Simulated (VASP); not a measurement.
# KLuS2 (R-3m) in VASP: further runs, part 2 of 3

VASP 6.6.1.

**4. Single point, LDA**

This run uses another cell than the first one, of 23.96 Å³/atom, 1.058 times its volume.

The input, INCAR:

```
ALGO     = Normal         # electronic algorithm
EDIFF    = 1E-6           # SCF threshold, eV
ENCUT    = 520            # plane-wave cutoff, eV
GGA      = CA             # functional
ISIF     = 2              # what is computed and relaxed
ISMEAR   = -1             # smearing method
LASPH    = T              # aspherical terms in the spheres
LCHARG   = F              # write CHGCAR
LREAL    = F              # projectors in reciprocal space
LWAVE    = F              # write WAVECAR
NBANDS   = 31             # bands
NELM     = 60             # most SCF steps
PREC     = Accurate       # precision mode
SIGMA    = 0.05           # smearing width, eV
```

The input, KPOINTS:

```
k-points
0
Gamma
  6 6 6
```

The input, POSCAR:

```
KLuS2
1.0
    1.9567905258      1.1297535403      7.2249456523
   -1.9567905258      1.1297535403      7.2249456523
    0.0000000000     -2.2595070707      7.2249456523
K Lu S
1 1 2
Direct
    0.0000000000      0.0000000000      0.0000000000
    0.5000000000      0.5000000000      0.5000000000
    0.2336900000      0.2336900000      0.2336900000
    0.7663100000      0.7663100000      0.7663100000
```

Potentials or basis: VASP PAW PBE potentials, release 64 (K_sv, Lu, S).

Launch:

```bash
> cat potpaw_PBE.64/K_sv/POTCAR potpaw_PBE.64/Lu/POTCAR potpaw_PBE.64/S/POTCAR > POTCAR
> mpirun -np 1 vasp_std > vasp.out
```

OUTCAR:

```text
EDIFF = 1E-6
   ENCUT = 520
   GGA = CA
   ISIF = 2
   ISMEAR = -1
   LASPH = T
   LREAL = F
   NELM = 60
   PREC = Accurate

 ion  position               nearest neighbor table
   1  0.000  0.000  0.000-   4 3.13   3 3.13   4 3.13   4 3.13   3 3.13   3 3.13
   2  0.500  0.500  0.500-   3 2.69   4 2.69   3 2.69   3 2.69   4 2.69   4 2.69
   3  0.234  0.234  0.234-   2 2.69   2 2.69   2 2.69   1 3.13   1 3.13   1 3.13
   4  0.766  0.766  0.766-   2 2.69   2 2.69   2 2.69   1 3.13   1 3.13   1 3.13

  LATTYP: Found a trigonal (rhomboedric) cell.
 ALAT       =     7.5700206012
 COS(alpha) =     0.8663636679

  Lattice vectors:

 A1 = (   1.9567905258,   1.1297535403,   7.2249456523)
 A2 = (  -1.9567905258,   1.1297535403,   7.2249456523)
 A3 = (   0.0000000000,  -2.2595070707,   7.2249456523)

Analysis of symmetry for initial positions (statically):
=====================================================================
 Subroutine PRICEL returns:
 Original cell was already a primitive cell.

 Routine SETGRP: Setting up the symmetry group for a
 trigonal (rhombohedral) supercell.

 Subroutine GETGRP returns: Found 12 space group operations
 (whereof 12 operations were pure point group operations)
 out of a pool of 12 trial point group operations.

The static configuration has the point symmetry D_3d.

Analysis of symmetry for dynamics (positions and initial velocities):
=====================================================================
 Subroutine PRICEL returns:
 Original cell was already a primitive cell.

 Routine SETGRP: Setting up the symmetry group for a
 trigonal (rhombohedral) supercell.

 Subroutine GETGRP returns: Found 12 space group operations
 (whereof 12 operations were pure point group operations)
 out of a pool of 12 trial point group operations.

The dynamic configuration has the point symmetry D_3d.

 Subroutine INISYM returns: Found 12 space group operations
 (whereof 12 operations are pure point group operations),
 and found     1 'primitive' translations

----------------------------------------------------------------------------------------

                                     Primitive cell

  volume of cell :      95.8327

  direct lattice vectors                    reciprocal lattice vectors
     1.956790526  1.129753540  7.224945652     0.255520452  0.147524802  0.046136448
    -1.956790526  1.129753540  7.224945652    -0.255520452  0.147524802  0.046136448
     0.000000000 -2.259507071  7.224945652     0.000000000 -0.295049604  0.046136449

  length of vectors
     7.570020601  7.570020601  7.570020600     0.298634962  0.298634962  0.298634962

  position of ions in fractional coordinates (direct lattice)
     0.000000000  0.000000000  0.000000000
     0.500000000  0.500000000  0.500000000
     0.233690000  0.233690000  0.233690000
     0.766310000  0.766310000  0.766310000

  ion indices of the primitive-cell ions
   primitive index   ion index
                 1           1
                 2           2
                 3           3
                 4           4

----------------------------------------------------------------------------------------

 KPOINTS: k-points

Automatic generation of k-mesh.
 Grid dimensions read from file:
 generate k-points for:    6    6    6

 Generating k-lattice:

  Cartesian coordinates                     Fractional coordinates (reciprocal lattice)
     0.042586742  0.024587467  0.007689408     0.166666667  0.000000000 -0.000000000
    -0.042586742  0.024587467  0.007689408     0.000000000  0.166666667 -0.000000000
     0.000000000 -0.049174934  0.007689408    -0.000000000 -0.000000000  0.166666667

  Length of vectors
     0.049772494  0.049772494  0.049772494

  Shift w.r.t. Gamma in fractional coordinates (k-lattice)
     0.000000000  0.000000000  0.000000000

 Subroutine IBZKPT returns following result:
 ===========================================

 Found     32 irreducible k-points:

 Following reciprocal coordinates:
            Coordinates               Weight
  0.000000  0.000000  0.000000      1.000000
  0.166667  0.000000  0.000000      6.000000
  0.333333  0.000000  0.000000      6.000000
  0.500000 -0.000000 -0.000000      3.000000
  0.166667  0.166667  0.000000      6.000000
  0.333333  0.166667 -0.000000     12.000000
[... 16 lines left out ...]
  0.500000  0.500000  0.166667      6.000000
 -0.333333  0.500000  0.166667     12.000000
 [... further k-points ...]
   k-points           NKPTS =     32   k-points in BZ     NKDIM =     32   number of bands    NBANDS=     31
   number of dos      NEDOS =    301   number of ions     NIONS =      4
   total plane-waves  NPLWV = 175616
   dimension x,y,z NGX =    56 NGY =   56 NGZ =   56
   dimension x,y,z NGXF=   112 NGYF=  112 NGZF=  112
   ions per type =               1   1   2
   NGX,Y,Z   is equivalent  to a cutoff of  12.30, 12.30, 12.30 a.u.
   NGXF,Y,Z  is equivalent  to a cutoff of  24.60, 24.60, 24.60 a.u.
 SYSTEM =  unknown system
   PREC   = accura    normal or accurate (medium, high low for compatibility)
   ISTART =      0    job   : 0-new  1-cont  2-samecut
   ICHARG =      2    charge: 1-file 2-atom 10-const
   ISPIN  =      1    spin polarized calculation?
   LNONCOLLINEAR =      F non collinear calculations
   LSORBIT =      F    spin-orbit coupling
   LASPH  =      T    aspherical Exc in radial PAW
   ENCUT  =  520.0 eV  38.22 Ry    6.18 a.u.  14.08 14.08 14.08*2*pi/ulx,y,z
   NELM   =     60;   NELMIN=  2; NELMDL= -5     # of ELM steps
   EDIFF  = 0.1E-05   stopping-criterion for ELM
   LREAL  =      F    real-space projection
   EDIFFG = 0.1E-04   stopping-criterion for IOM
   NSW    =      0    number of steps for IOM
   IBRION =     -1    ionic relax: 0-MD 1-quasi-New 2-CG
   NFREE  =      0    steps in history (QN), initial steepest desc. (CG)
   ISIF   =      2    stress and relaxation
   ISYM   =      2    0-nonsym 1-usesym 2-fastsym
   POTIM  = 0.5000    time-step for ionic-motion
   TEBEG  =    0.0;   TEEND  =   0.0 temperature during run
   PSTRESS=    0.0 pullay stress
   NELECT =      46.0000    total number of electrons
   NUPDOWN=      -1.0000    fix difference up-down
   EMIN   =  10.00;   EMAX   =-10.00  energy-range for DOS
   EFERMI =   0.00;   METHOD = LEGACY
   ISMEAR =    -1;   SIGMA  =   0.05  broadening in eV -4-tet -1-fermi 0-gaus
   EFERMI_NEDOS =   21; number of points for ismear=-14 and -15
   IALGO  =     38    algorithm
   IMIX   =      4    mixing-type and parameters
     AMIX     =   0.40;   BMIX     =  1.00
     AMIX_MAG =   1.60;   BMIX_MAG =  1.00
  volume/ion in A,a.u.               =      23.96       161.68
  Fermi-wavevector in a.u.,A,eV,Ry     =   1.281808  2.422265 22.354787  1.643031
  Thomas-Fermi vector in A             =   2.414156
   LORBIT       =      0    0 simple, 1 ext, 2 COOP (PROOUT), +10 PAW based schemes
   GGA     = CA    functional components
   LHFCALC =     F    Hartree Fock is set to
   AEXX    =    0.0000 exact exchange contribution
   IVDW    =     0    specifies the selected vdW correction
   LEPSILON=     F    determine dielectric tensor
   LRPA    =     F    only Hartree local field effects (RPA)
 non-spin polarized calculation
  energy-cutoff  :      520.00
  volume of cell :       95.83
 maximum number of plane-waves:      2618
   NGX = 29   NGY = 29   NGZ = 29

 number of electron      46.0000003 magnetization

 Free energy of the ion-electron system (eV)
  ---------------------------------------------------
  ext. energy  EPLUGINS =         0.00000000
  ---------------------------------------------------
  free energy    TOTEN  =       -23.47497163 eV

  energy without entropy =      -23.47497163  energy(sigma->0) =      -23.47497163

 E-fermi :   2.7234     XC(G=0):  -9.8722

 val. band max:        1.7185142298   @ k =   0.0000   0.0000   0.0000
 cond. band min:       3.7132276976   @ k =   0.5000   0.5000  -0.0000
 fundamental gap:      1.9947134678
 Fermi energy:         2.7234245205

 k-point     1 :       0.0000    0.0000    0.0000
  band No.  band energies     occupation
      1     -52.9849      2.00000
      2     -26.9894      2.00000
      3     -23.9263      2.00000
      4     -23.8137      2.00000
      5     -23.8137      2.00000
      6     -11.0143      2.00000
[... 23 lines left out ...]
     30       7.3200      0.00000
     31       8.4177      0.00000
[... 751 lines left out ...]
      1     -52.9811      2.00000
      2     -26.9550      2.00000
      3     -23.9454      2.00000
      4     -23.8939      2.00000
      5     -23.8669      2.00000
      6     -11.0390      2.00000
[... 23 lines left out ...]
     30       8.7473      0.00000
     31       8.9793      0.00000

 [... further k-points ...]
[... 5 lines left out ...]
  --------------------------------------------------------------------------------------
  -------------------------------------------------------------------------------------
  Total       -1.2249198     -1.2249198     -1.2682562      0.0000000     -0.0000000      0.0000000
  in kB      -20.4787935    -20.4787935    -21.2033112      0.0000000     -0.0000000      0.0000000
  external PRESSURE =     -20.7202994 kB  Pullay stress =       0.0000000 kB

 VOLUME and BASIS-vectors are now :
 -----------------------------------------------------------------------------
  energy-cutoff  :      520.00
  volume of cell :       95.83
      direct lattice vectors                 reciprocal lattice vectors
     1.956790526  1.129753540  7.224945652     0.255520452  0.147524802  0.046136448
    -1.956790526  1.129753540  7.224945652    -0.255520452  0.147524802  0.046136448
     0.000000000 -2.259507071  7.224945652     0.000000000 -0.295049604  0.046136449

 POSITION                                       TOTAL-FORCE (eV/Angst)
 -----------------------------------------------------------------------------------
      0.00000      0.00000      0.00000        -0.000000     -0.000000     -0.000000
      0.00000      0.00000     10.83742         0.000000     -0.000000     -0.000000
      0.00000      0.00000      5.06519        -0.000000     -0.000000     -0.111103
      0.00000      0.00000     16.60964        -0.000000      0.000000      0.111103
 -----------------------------------------------------------------------------------
    total drift:                               -0.000000     -0.000000      0.000000

  FREE ENERGIE OF THE ION-ELECTRON SYSTEM (eV)
  ---------------------------------------------------
  free  energy   TOTEN  =       -23.4749716298 eV

  energy  without entropy=      -23.4749716296  energy(sigma->0) =      -23.47497163
```

It took 3.3 min on 1 thread of Intel Xeon Platinum 8559C (Emerald Rapids), shared host; peak memory 0.38 GiB.

What came out:

```yaml
Free_energy: -23.4750 eV
Pressure: -2.1 GPa
Largest_force: 0.111 eV/Å
Band_gap_on_the_k_mesh: 1.99 eV, indirect (least direct gap 2.85 eV)
```

Forces in eV/Å, atoms in the order of the input:
```
K    0.000  0.000  0.000
Lu   0.000  0.000  0.000
S    0.000  0.000 -0.111
S    0.000  0.000  0.111
```

Caveat: the PAW data sets were made with another functional, which shifts forces and pressure a little; spin-orbit coupling is left out, which moves the levels of the heavy elements. A hybrid or GW would open this gap; LDA tends to underestimate it.

(Part 2 of 3 ends here.)
